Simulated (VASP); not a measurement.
# NaLaMgWO6 (P1) in VASP: a series of runs, part 2 of 2

VASP 6.6.1.

### Step 3. Single point, PBEsol

INCAR reads:

```
ALGO = Normal ; EDIFF = 1E-6
ENCUT = 520 ; GGA = PS
GGA_COMPAT = F ; ISIF = 2
ISMEAR = -1 ; LASPH = T
LCHARG = F ; LMAXMIX = 6
LREAL = Auto ; LWAVE = F
NBANDS = 166 ; NELM = 200
PREC = Accurate ; SIGMA = 0.05
```

KPOINTS reads:

```
k-points
0
Gamma
  1 1 1
```

POSCAR reads:

```
NaLaMgWO6
1.0
   -5.6663280000     -5.6615680000      0.0000000000
    5.6663280000     -5.6615680000      0.0000000000
   -0.0078600000      0.0000000000      8.0385260000
Na La Mg W O
4 4 4 4 24
Direct
    0.9853686649      0.2717742327      1.0228865342
   -0.0084502178      0.7795263578      0.0042918316
    0.4943467202      0.7351006696      0.9912016208
    0.5058103272      0.2566462926      0.0069788914
    0.0218585827      0.2390408713      0.5249469865
    0.9925762803      0.7681196965      0.4650603854
    0.4912562555      0.7370430425      0.5099939964
    0.5198344662      0.2585894616      0.4961979348
    0.2465323122      0.5194922238      0.2392354021
    0.7426541930      0.4980798227      0.7584475064
    0.7392212254      1.0064435798      0.2251283382
    0.2280833633     -0.0068372350      0.7459078941
    0.2395529161      0.4962503101      0.7801057059
    0.7654187520      0.5159047259      0.2381282340
    0.7323390560      1.0151273702      0.7469901820
    0.2429724151      0.0122572316      0.2280019994
    0.2716466953      0.4907569356      0.9987900767
    0.2329413621      0.5773288670      0.5105040402
    0.2197618151      0.7262658578      0.7783765332
    0.0232082264      0.4272146953      0.7675785337
    0.5231004611      0.5498355170      0.2912971856
    0.7798977473      0.7462872248      0.2864828701
    0.2610995598      0.2711381524      0.6847275234
    0.4870406881      0.5028087670      0.7057388382
    0.9892104739      0.5069828069      0.2595251916
    0.6950123962      0.2750192276      0.2265838289
    0.8108560446      0.4701848261      0.4764803896
    0.7558057859      0.5329537944      0.0060458845
    0.7751275763      1.0010588088      0.9669807624
    0.7148893858      0.0476732117      0.4878257531
    0.7366350474      0.2611803988      0.7656503195
    0.5027985749      1.0128592782      0.7469777419
   -0.0065592662      0.0072481213      0.2846292965
    0.2615083165      0.2260774548      0.2973430701
    0.7111800611      0.7830526320      0.7065598842
    0.9838958388      1.0001304945      0.6985857855
    0.4691023518     -0.0213641987      0.2360880589
    0.2290687986      0.7639069990      0.1995763900
    0.2374836395      0.9504028259      0.5005022065
    0.2184930363      0.0742880448      0.0110965617
```

Potentials or basis: VASP PAW PBE potentials, release 64 (Na_pv, La, Mg, W_sv, O).

Command:

```console
> cat potpaw_PBE.64/Na_pv/POTCAR potpaw_PBE.64/La/POTCAR potpaw_PBE.64/Mg/POTCAR potpaw_PBE.64/W_sv/POTCAR potpaw_PBE.64/O/POTCAR > POTCAR
> mpirun -np 1 vasp_gam > vasp.out
```

OUTCAR:

```text
EDIFF = 1E-6
   ENCUT = 520
   GGA = PS
   ISIF = 2
   ISMEAR = -1
   LASPH = T
   LREAL = Auto
   NELM = 200
   PREC = Accurate

 ion  position               nearest neighbor table
   1  0.985  0.272  0.023-
   2  0.992  0.780  0.004-
   3  0.494  0.735  0.991-
   4  0.506  0.257  0.007-  26 2.33
   5  0.022  0.239  0.525-  23 2.32  36 2.39  20 2.46  27 2.54  34 2.65  33 2.69  12 3.13  13 3.39
                            15 3.43  16 3.48  10 3.58
   6  0.993  0.768  0.465-  22 2.24  33 2.40  39 2.46  18 2.49  36 2.64  25 2.66  27 2.80  14 3.27
                             9 3.38  16 3.39  11 3.39  12 3.45
   7  0.491  0.737  0.510-  21 2.32  35 2.40  18 2.43  24 2.45  39 2.66   9 3.41  10 3.42  12 3.50
                            15 3.51  13 3.53  14 3.57
   8  0.520  0.259  0.496-  30 2.30  23 2.57  26 2.58  24 2.59  34 2.63  31 2.78  32 2.82  15 3.28
                            10 3.36  11 3.45  14 3.52   9 3.67
   9  0.247  0.519  0.239-  17 1.96  38 1.99  25 2.07  18 2.23  21 2.27  34 2.40   6 3.38   7 3.41
                             8 3.67
  10  0.743  0.498  0.758-  31 1.90  28 2.01  24 2.09  20 2.32  35 2.33  27 2.34   8 3.36   7 3.42
                             5 3.58
  11  0.739  0.006  0.225-  33 2.09  29 2.10  30 2.15  22 2.17  37 2.18  26 2.18   6 3.39   8 3.45
[... 21 lines left out ...]
  27  0.811  0.470  0.476-  14 1.98  10 2.34   5 2.54   6 2.80
  28  0.756  0.533  0.006-  14 1.87  10 2.01
  29  0.775  0.001  0.967-  15 1.81  11 2.10
  30  0.715  0.048  0.488-  15 2.10  11 2.15   8 2.30
  31  0.737  0.261  0.766-  10 1.90  15 1.98   8 2.78
  32  0.503  0.013  0.747-  15 1.84  12 2.21   8 2.82
  33  0.993  0.007  0.285-  16 2.05  11 2.09   6 2.40   5 2.69
  34  0.262  0.226  0.297-  16 1.81   9 2.40   8 2.63   5 2.65
  35  0.711  0.783  0.707-  15 1.89  10 2.33   7 2.40
  36  0.984  0.000  0.699-  12 1.99  15 2.06   5 2.39   6 2.64
  37  0.469  0.979  0.236-  16 1.83  11 2.18
  38  0.229  0.764  0.200-   9 1.99  16 2.01
  39  0.237  0.950  0.501-  12 2.00  16 2.25   6 2.46   7 2.66
  40  0.218  0.074  0.011-  16 1.82  12 2.23

  LATTYP: Found a base centered monoclinic cell.
 ALAT       =    11.3326560000
 B/A-ratio  =     0.9991599498
 C/A-ratio  =     0.7093244375
 COS(beta)  =    -0.0009777907

[... 209 lines left out ...]
   GGA     = PS    functional components
   LHFCALC =     F    Hartree Fock is set to
   AEXX    =    0.0000 exact exchange contribution
   IVDW    =     0    specifies the selected vdW correction
   LEPSILON=     F    determine dielectric tensor
   LRPA    =     F    only Hartree local field effects (RPA)
 non-spin polarized calculation
  energy-cutoff  :      520.00
  volume of cell :      515.76
 maximum number of plane-waves:      6951
 NGX is ok and might be reduce to    60
   NGX = 29   NGY = 29   NGZ = 29

 number of electron     280.0000010 magnetization

 Free energy of the ion-electron system (eV)
  ---------------------------------------------------
  ext. energy  EPLUGINS =         0.00000000
  ---------------------------------------------------
  free energy    TOTEN  =      -317.28886416 eV

  energy without entropy =     -317.28886416  energy(sigma->0) =     -317.28886416

 E-fermi :   5.1991     XC(G=0): -10.6500

 val. band max:        3.8858545530   @ k =   0.0000   0.0000   0.0000
 cond. band min:       6.6928632399   @ k =   0.0000   0.0000   0.0000
 fundamental gap:      2.8070086869
 Fermi energy:         5.1990602959

 k-point     1 :       0.0000    0.0000    0.0000
  band No.  band energies     occupation
      1     -70.8059      2.00000
      2     -70.7682      2.00000
      3     -70.7495      2.00000
      4     -70.6109      2.00000
      5     -35.1481      2.00000
      6     -35.1107      2.00000
[... 144 lines left out ...]
    151       7.7473      0.00000
    152       7.8528      0.00000
 [bands above 152 left out]

------------------------ aborting loop because EDIFF is reached ----------------------------------------

  FORCE on cell =-STRESS in cart. coord.  units (eV):
  Direction    XX          YY          ZZ          XY          YZ          ZX
  --------------------------------------------------------------------------------------
  -------------------------------------------------------------------------------------
  Total       -9.6484131    -13.9583089     -8.2727479      0.8891376     -4.1194288     -2.2170624
  in kB      -29.9724067    -43.3609243    -25.6989582      2.7620702    -12.7968395     -6.8872150
  external PRESSURE =     -33.0107631 kB  Pullay stress =       0.0000000 kB

 VOLUME and BASIS-vectors are now :
 -----------------------------------------------------------------------------
  energy-cutoff  :      520.00
  volume of cell :      515.76
      direct lattice vectors                 reciprocal lattice vectors
    -5.666328000 -5.661568000  0.000000000    -0.088240568 -0.088314757 -0.000086281
     5.666328000 -5.661568000  0.000000000     0.088240568 -0.088314757  0.000086281
    -0.007860000  0.000000000  8.038526000     0.000000000  0.000000000  0.124400916

 POSITION                                       TOTAL-FORCE (eV/Angst)
 -----------------------------------------------------------------------------------
     -4.04364     -7.11740      0.18397        -0.028191      0.316311     -0.241098
     -1.20143    -10.02707      0.03450        -0.091692     -0.090499     -0.039645
      1.35640     -6.96060      7.96780         0.158599      0.068648      0.239006
     -1.41190     -4.31670      0.05610        -0.058459      0.039877     -0.188637
      1.22650     -1.47710      4.21980         0.789477      0.321664     -1.064454
     -1.27550     -9.96830      3.73840        -1.590907     -1.494972      1.708430
[... 32 lines left out ...]
      4.03570     -6.72530      4.02330        -0.381129     -0.818027     -1.330161
     -0.81720     -1.65760      0.08920        -0.133533      0.543481     -0.720973
 -----------------------------------------------------------------------------------
    total drift:                                0.004120     -0.009698      0.011776

  FREE ENERGIE OF THE ION-ELECTRON SYSTEM (eV)
  ---------------------------------------------------
  free  energy   TOTEN  =      -317.2888641612 eV

  energy  without entropy=     -317.2888641612  energy(sigma->0) =     -317.28886416
```

OSZICAR:

```text
N       E                     dE             d eps       ncg     rms          rms(c)
DAV:   1     0.569606244574E+04    0.56961E+04   -0.13923E+05   466   0.265E+03
DAV:   2     0.159101792999E+04   -0.41050E+04   -0.38704E+04   372   0.819E+02
DAV:   3     0.215266444556E+03   -0.13758E+04   -0.11817E+04   386   0.333E+02
[... 12 lines left out ...]
DAV:  16    -0.317288852954E+03   -0.13060E-05   -0.21761E-04   616   0.570E-02    0.166E-02
DAV:  17    -0.317288859609E+03   -0.66546E-05   -0.54322E-05   592   0.298E-02    0.100E-02
DAV:  18    -0.317288862276E+03   -0.26676E-05   -0.16713E-05   528   0.148E-02    0.592E-03
DAV:  19    -0.317288863553E+03   -0.12770E-05   -0.66676E-06   344   0.111E-02    0.347E-03
DAV:  20    -0.317288864161E+03   -0.60808E-06   -0.30267E-06   280   0.935E-03
   1 F= -.31728886E+03 E0= -.31728886E+03  d E =-.157940E-10
```

stdout:

```text
POSCAR found type information on POSCAR NaLaMgW O
 POSCAR found :  5 types and      40 ions
 scaLAPACK will be used
 -----------------------------------------------------------------------------
|                                                                             |
|                                                                             |
|     You enforced a specific xc type in the INCAR file but a different       |
|     I HOPE YOU KNOW WHAT YOU ARE DOING!                                     |
|                                                                             |
 -----------------------------------------------------------------------------

 LDA part: xc-table for (Slater+PW92), standard interpolation
 POSCAR, INCAR and KPOINTS ok, starting setup
 FFT: planning ... GRIDC
 FFT: planning ... GRID_SOFT
 FFT: planning ... GRID
 WAVECAR not read
 entering main loop
```

It took 4 min on 1 thread of Intel Xeon Platinum 8259CL at 2.50GHz (Skylake/Cascade Lake), shared host; peak memory 0.51 GiB.

Results:

```yaml
Free_energy: -317.2889 eV
Pressure: -3.3 GPa
Largest_force: 4.044 eV/Å
Band_gap_on_the_k_mesh: 2.81 eV
```

Forces in eV/Å, atoms in the order of the input:
```
Na  -0.028  0.316 -0.241
Na  -0.092 -0.090 -0.040
Na   0.159  0.069  0.239
Na  -0.058  0.040 -0.189
La   0.789  0.322 -1.064
La  -1.591 -1.495  1.708
La   1.832  0.573 -0.487
La   0.522 -0.181 -0.155
Mg   0.005 -0.454  1.277
Mg   0.299 -0.688 -0.297
Mg   0.416 -0.358  0.593
Mg  -0.531 -0.655  0.508
W   -0.128 -1.725 -3.640
W    0.267  3.758 -0.662
W   -0.057 -1.432 -0.211
W   -2.251  3.346 -0.294
O   -1.462  0.373  1.191
O   -0.518  0.937 -0.537
O    0.697 -0.676  0.679
O    1.853  0.297  0.341
O   -0.280  0.537  0.111
O    1.972  0.135 -0.804
O   -1.386 -0.073 -0.211
O    0.076  0.059  0.566
O   -2.584 -1.525 -1.716
O    0.113 -0.924 -0.038
O    1.058  1.270  2.320
O    0.300 -0.334  0.272
O   -0.397  0.375  1.647
O   -0.177 -0.266  0.994
O   -1.402  1.888 -1.077
O    1.171  0.810  0.042
O   -0.106 -1.014 -0.486
O    2.371 -2.392  1.444
O   -1.994  0.313 -0.216
O    1.188  0.780  0.032
O   -1.149 -1.100  0.054
O    1.617 -0.544  0.394
O   -0.381 -0.818 -1.330
O   -0.134  0.543 -0.721
```

Stress tensor (GPa, compression positive):
```
-3.00  0.28 -0.69
 0.28 -4.34 -1.28
-0.69 -1.28 -2.57
```

Levels at points of the mesh, in eV from the valence-band top:
| k point | band 137 | band 138 | band 139 | band 140 | band 141 | band 142 | band 143 | band 144 |
| --- | --- | --- | --- | --- | --- | --- | --- | --- |
| (0.00, 0.00, 0.00) | -0.25 | -0.10 | -0.07 | 0.00 | 2.81 | 2.90 | 3.09 | 3.15 |

Caveat: the k points lie up to 0.78 Å⁻¹ apart; the PAW data sets were made with another functional, which shifts forces and pressure a little; spin-orbit coupling is left out, which moves the levels of the heavy elements. A k mesh can miss the band edges.
